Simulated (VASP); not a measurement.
# TlNiF3 (Pm-3m) in VASP: a series of runs

Runs on TlNiF3. Level: PBEsol. Tasks: single point.

All numbers are computed with VASP 6.6.1; they aren't measurements. Logs are shortened: lines on timing, memory, paths and dates and some standing lists are left out, and cuts for length are marked.

### 1 The cell of the first run

The structure is cubic, space group Pm-3m (No. 221). The conventional cell has a = 4.071 Å, b = 4.071 Å, c = 4.071 Å, α = 90.00°, β = 90.00°, γ = 90.00°. Tl (site symmetry m-3m) has 12 F at 2.88 Å and 8 Ni at 3.53 Å within 3.8 Å. Ni (site symmetry m-3m) has 6 F at 2.04 Å within 2.7 Å. F (site symmetry 4/mmm) has 2 Ni at 2.04 Å within 2.7 Å.

### 2 Single point, PBEsol, collinear spin, ferromagnetic start

File INCAR:

```
SYSTEM = TlNiF3
ALGO = Normal
EDIFF = 1E-6
ENCUT = 520
GGA = PS
ISIF = 2
ISMEAR = 0
ISPIN = 2
LASPH = .True.
LCHARG = .False.
LMAXMIX = 4
LORBIT = 11
LREAL = .False.
LWAVE = .False.
MAGMOM = 0 -1.85 0 0 0
NBANDS = 34
NELM = 150
PREC = Accurate
SIGMA = 0.03
```

File KPOINTS:

```
k-points
0
Gamma
  8 8 8
  0 0 0
```

File POSCAR:

```
TlNiF3
1.0
    4.0709765244      0.0000000000      0.0000000000
    0.0000000000      4.0709765244      0.0000000000
    0.0000000000      0.0000000000      4.0709765244
Tl Ni F
1 1 3
Direct
    0.5000000000      0.5000000000      0.5000000000
    0.0000000000      0.0000000000      0.0000000000
    0.5000000000      0.0000000000      0.0000000000
    0.0000000000      0.5000000000      0.0000000000
    0.0000000000      0.0000000000      0.5000000000
```

Potentials or basis: VASP PAW PBE potentials, release 64 (Tl_d, Ni, F).

Run with:

```bash
cat potpaw_PBE.64/Tl_d/POTCAR potpaw_PBE.64/Ni/POTCAR potpaw_PBE.64/F/POTCAR > POTCAR
mpirun -np 1 vasp_std > vasp.out
```

OUTCAR:

```text
SYSTEM = TlNiF3
   EDIFF = 1E-6
   ENCUT = 520
   GGA = PS
   ISIF = 2
   ISMEAR = 0
   ISPIN = 2
   LASPH = .True.
   LORBIT = 11
   LREAL = .False.
   NELM = 150
   PREC = Accurate

 ion  position               nearest neighbor table
   1  0.500  0.500  0.500-   3 2.88   4 2.88   5 2.88   3 2.88   4 2.88   3 2.88   5 2.88   3 2.88
                             4 2.88   5 2.88   4 2.88   5 2.88   2 3.53   2 3.53   2 3.53   2 3.53
   2  0.000  0.000  0.000-   3 2.04   4 2.04   5 2.04   5 2.04   4 2.04   3 2.04   1 3.53   1 3.53
                             1 3.53   1 3.53   1 3.53   1 3.53   1 3.53   1 3.53
   3  0.500  0.000  0.000-   2 2.04   2 2.04   1 2.88   1 2.88   1 2.88   1 2.88
   4  0.000  0.500  0.000-   2 2.04   2 2.04   1 2.88   1 2.88   1 2.88   1 2.88
   5  0.000  0.000  0.500-   2 2.04   2 2.04   1 2.88   1 2.88   1 2.88   1 2.88

  LATTYP: Found a simple cubic cell.
 ALAT       =     4.0709765244

  Lattice vectors:

 A1 = (   4.0709765244,   0.0000000000,   0.0000000000)
 A2 = (   0.0000000000,   4.0709765244,   0.0000000000)
 A3 = (   0.0000000000,   0.0000000000,   4.0709765244)

Analysis of symmetry for initial positions (statically):
=====================================================================
 Subroutine PRICEL returns:
 Original cell was already a primitive cell.

 Routine SETGRP: Setting up the symmetry group for a
 simple cubic supercell.

 Subroutine GETGRP returns: Found 48 space group operations
 (whereof 48 operations were pure point group operations)
 out of a pool of 48 trial point group operations.

The static configuration has the point symmetry O_h .

Analysis of symmetry for dynamics (positions and initial velocities):
=====================================================================
 Subroutine PRICEL returns:
 Original cell was already a primitive cell.

 Routine SETGRP: Setting up the symmetry group for a
 simple cubic supercell.

 Subroutine GETGRP returns: Found 48 space group operations
 (whereof 48 operations were pure point group operations)
 out of a pool of 48 trial point group operations.

The dynamic configuration has the point symmetry O_h .

Analysis of structural, dynamic, and magnetic symmetry:
=====================================================================
 Subroutine PRICEL returns:
 Original cell was already a primitive cell.

 Routine SETGRP: Setting up the symmetry group for a
 simple cubic supercell.

 Subroutine GETGRP returns: Found 48 space group operations
 (whereof 48 operations were pure point group operations)
 out of a pool of 48 trial point group operations.

The overall configuration has the point symmetry O_h .

 Subroutine INISYM returns: Found 48 space group operations
 (whereof 48 operations are pure point group operations),
[... 130 lines left out ...]
   IVDW    =     0    specifies the selected vdW correction
   LEPSILON=     F    determine dielectric tensor
   LRPA    =     F    only Hartree local field effects (RPA)
 spin polarized calculation
 Gauss-broadening in eV      SIGMA  =   0.03
  energy-cutoff  :      520.00
  volume of cell :       67.47
 maximum number of plane-waves:      1856
   NGX = 15   NGY = 15   NGZ = 15

 number of electron      43.9999973 magnetization      -1.9999396

 Free energy of the ion-electron system (eV)
  ---------------------------------------------------
  ext. energy  EPLUGINS =         0.00000000
  ---------------------------------------------------
  free energy    TOTEN  =       -22.85142178 eV

  energy without entropy =      -22.85142178  energy(sigma->0) =      -22.85142178

 E-fermi :   3.5312     XC(G=0): -10.8823

 val. band max:        3.3722217726   @ k =   0.5000   0.5000   0.0000
 cond. band min:       3.7239815201   @ k =   0.0000   0.0000   0.0000
 fundamental gap:      0.3517597475
 Fermi energy:         3.5311581271

 spin component 1

 k-point     1 :       0.0000    0.0000    0.0000
  band No.  band energies     occupation
      1     -19.2450      1.00000
      2     -18.5883      1.00000
      3     -18.5883      1.00000
      4      -5.7361      1.00000
      5      -5.7361      1.00000
      6      -5.6393      1.00000
[... 877 lines left out ...]
     33      19.8137      0.00000
     34      20.5677      0.00000

 [... further k-points ...]

 spin component 2

 k-point     1 :       0.0000    0.0000    0.0000
  band No.  band energies     occupation
      1     -19.4063      1.00000
      2     -18.7623      1.00000
      3     -18.7623      1.00000
      4      -5.7361      1.00000
      5      -5.7361      1.00000
      6      -5.6390      1.00000
[... 877 lines left out ...]
     33      19.7534      0.00000
     34      20.4400      0.00000

 [... further k-points ...]
[... 5 lines left out ...]
  --------------------------------------------------------------------------------------
  -------------------------------------------------------------------------------------
  Total       -0.1019031     -0.1019031     -0.1019031      0.0000000      0.0000000     -0.0000000
  in kB       -2.4199263     -2.4199263     -2.4199263      0.0000000      0.0000000     -0.0000000
  external PRESSURE =      -2.4199263 kB  Pullay stress =       0.0000000 kB

 VOLUME and BASIS-vectors are now :
 -----------------------------------------------------------------------------
  energy-cutoff  :      520.00
  volume of cell :       67.47
      direct lattice vectors                 reciprocal lattice vectors
     4.070976524  0.000000000  0.000000000     0.245641308  0.000000000  0.000000000
     0.000000000  4.070976524  0.000000000     0.000000000  0.245641308  0.000000000
     0.000000000  0.000000000  4.070976524     0.000000000  0.000000000  0.245641308

 POSITION                                       TOTAL-FORCE (eV/Angst)
 -----------------------------------------------------------------------------------
      2.03549      2.03549      2.03549         0.000000      0.000000      0.000000
      0.00000      0.00000      0.00000         0.000000      0.000000      0.000000
      2.03549      0.00000      0.00000         0.000000      0.000000      0.000000
      0.00000      2.03549      0.00000         0.000000      0.000000      0.000000
      0.00000      0.00000      2.03549         0.000000      0.000000      0.000000
 -----------------------------------------------------------------------------------
    total drift:                                0.000000     -0.000000      0.000000

  FREE ENERGIE OF THE ION-ELECTRON SYSTEM (eV)
  ---------------------------------------------------
  free  energy   TOTEN  =       -22.8514217773 eV

  energy  without entropy=      -22.8514217773  energy(sigma->0) =      -22.85142178

 total charge

# of ion       s       p       d       tot
------------------------------------------
    1        1.333   0.104   9.682  11.118
    2        0.281   0.351   8.119   8.751
    3        1.735   4.322   0.000   6.057
    4        1.735   4.322   0.000   6.057
    5        1.735   4.322   0.000   6.057
--------------------------------------------------
tot          6.818  13.420  17.801  38.039

 magnetization (x)

# of ion       s       p       d       tot
------------------------------------------
    1       -0.000   0.001   0.000   0.001
    2       -0.013  -0.013  -1.705  -1.731
    3       -0.006  -0.076   0.000  -0.082
    4       -0.006  -0.076   0.000  -0.082
    5       -0.006  -0.076   0.000  -0.082
--------------------------------------------------
tot         -0.031  -0.240  -1.705  -1.976
```

OSZICAR:

```text
N       E                     dE             d eps       ncg     rms          rms(c)
DAV:   1     0.388425882627E+03    0.38843E+03   -0.22133E+04  4816   0.140E+03
DAV:   2     0.803376885416E+01   -0.38039E+03   -0.35164E+03  5008   0.367E+02
DAV:   3    -0.253749268390E+02   -0.33409E+02   -0.32700E+02  5488   0.113E+02
DAV:   4    -0.259234412147E+02   -0.54851E+00   -0.54778E+00  5356   0.148E+01
DAV:   5    -0.259345058842E+02   -0.11065E-01   -0.11064E-01  6004   0.218E+00    0.154E+01
DAV:   6    -0.231610226632E+02    0.27735E+01   -0.20199E+01  6140   0.457E+01    0.179E+01
DAV:   7    -0.228836657205E+02    0.27736E+00   -0.36346E+00  6252   0.372E+01    0.779E+00
DAV:   8    -0.228759534172E+02    0.77123E-02   -0.39262E-01  5952   0.473E+00    0.494E+00
DAV:   9    -0.228482583971E+02    0.27695E-01   -0.37208E-02  6714   0.402E+00    0.102E+00
DAV:  10    -0.228519446765E+02   -0.36863E-02   -0.20015E-02  5836   0.152E+00    0.265E-01
DAV:  11    -0.228512940243E+02    0.65065E-03   -0.22288E-03  6302   0.956E-01    0.111E-01
DAV:  12    -0.228513964088E+02   -0.10238E-03   -0.73044E-04  6424   0.230E-01    0.627E-02
DAV:  13    -0.228514250699E+02   -0.28661E-04   -0.52423E-05  5968   0.568E-02    0.277E-02
DAV:  14    -0.228514213990E+02    0.36708E-05   -0.12553E-05  5190   0.699E-02    0.995E-03
DAV:  15    -0.228514217773E+02   -0.37829E-06   -0.32349E-06  4486   0.273E-02
   1 F= -.22851422E+02 E0= -.22851422E+02  d E =-.320482E-16  mag=    -2.0000
```

stdout:

```text
POSCAR found type information on POSCAR TlNiF
 POSCAR found :  3 types and       5 ions
 scaLAPACK will be used
 -----------------------------------------------------------------------------
|                                                                             |
|                                                                             |
|     You enforced a specific xc type in the INCAR file but a different       |
|     I HOPE YOU KNOW WHAT YOU ARE DOING!                                     |
|                                                                             |
 -----------------------------------------------------------------------------

 LDA part: xc-table for (Slater+PW92), standard interpolation
 POSCAR, INCAR and KPOINTS ok, starting setup
 FFT: planning ... GRIDC
 FFT: planning ... GRID_SOFT
 FFT: planning ... GRID
 WAVECAR not read
 entering main loop
```

It took 88 s on 1 thread of Intel Xeon 6975P-C (Granite Rapids), shared host; peak memory 0.26 GiB.

What came out:

- Free energy: -22.8514 eV
- Pressure: -0.2 GPa
- Band gap on the k mesh: 0.35 eV (least direct gap 0.66 eV)
- Net moment: -2.00 μB per cell
- Site moments: Tl +0.00; Ni -1.73; F -0.08 μB
- Valence electrons inside the program's atomic spheres: Tl 11.12; Ni 8.75; F 6.06

Caveat: the PAW data sets were made with another functional, which shifts forces and pressure a little; spin-orbit coupling is left out, which moves the levels of the heavy elements; a cell with one magnetic atom can't hold antiferromagnetic order, which such compounds often take.

### 3 Single point, PBEsol, collinear spin, ferromagnetic start

File INCAR:

```
SYSTEM = TlNiF3
  PREC = Accurate
  ENCUT = 520
  EDIFF = 1E-7
  ISMEAR = 0
  SIGMA = 0.02
  LREAL = .False.
  LASPH = .True.
  NELM = 150
  ALGO = Normal
  ISIF = 2
  LWAVE = .False.
  LCHARG = .False.
  ISPIN = 2
  MAGMOM = 0 -1.85 0 0 0
  LORBIT = 11
  LMAXMIX = 4
  GGA = PS
  NBANDS = 34
```

File KPOINTS:

```
Automatic mesh
0
Gamma
  10 10 10
  0 0 0
```

POSCAR is that of step 2.

Potentials or basis: VASP PAW PBE potentials, release 64 (Tl_d, Ni, F).

Run with:

```bash
cat potpaw_PBE.64/Tl_d/POTCAR potpaw_PBE.64/Ni/POTCAR potpaw_PBE.64/F/POTCAR > POTCAR
mpirun -np 1 vasp_std > vasp.out
```

Wall time 1.9 min (1 thread of Intel Xeon 6975P-C (Granite Rapids), shared host); peak memory 0.32 GiB.

It converged, with:

```yaml
Free_energy: -22.8514 eV
Pressure: -0.2 GPa
Band_gap_on_the_k_mesh: 0.35 eV (least direct gap 0.66 eV)
Net_moment: -2.00 μB per cell
Site_moments: Tl +0.00; Ni -1.73; F -0.08 μB
Valence_electrons_inside_the_program's_atomic_spheres: Tl 11.12; Ni 8.75; F 6.06
```

Levels at points of the mesh, in eV from the valence-band top:
Spin up:
```csv
k point,band 19,band 20,band 21,band 22,band 23,band 24
"(0.00, 0.00, 0.00)",-0.95,-0.95,-0.95,0.35,0.35,5.98
"(0.50, 0.00, 0.00)",-0.70,-0.42,-0.42,0.36,1.03,3.57
"(0.50, 0.50, 0.00)",-0.41,-0.41,0.00,0.66,2.20,4.90
"(0.50, 0.50, 0.50)",-0.21,-0.21,-0.21,2.20,2.20,6.45
```
Spin down:
```tsv
k point	band 20	band 21	band 22	band 23	band 24	band 25	band 26	band 27
(0.00, 0.00, 0.00)	-2.65	-2.04	-2.04	-2.04	5.58	8.06	8.06	8.06
(0.50, 0.00, 0.00)	-1.46	-1.40	-1.40	-0.76	3.38	7.67	7.67	8.36
(0.50, 0.50, 0.00)	-1.38	-1.38	-0.47	-0.16	4.87	4.87	7.23	8.18
(0.50, 0.50, 0.50)	-1.25	-1.25	-0.16	-0.16	6.42	6.42	6.42	9.23
```

Caveat: the PAW data sets were made with another functional, which shifts forces and pressure a little; spin-orbit coupling is left out, which moves the levels of the heavy elements; a cell with one magnetic atom can't hold antiferromagnetic order, which such compounds often take.
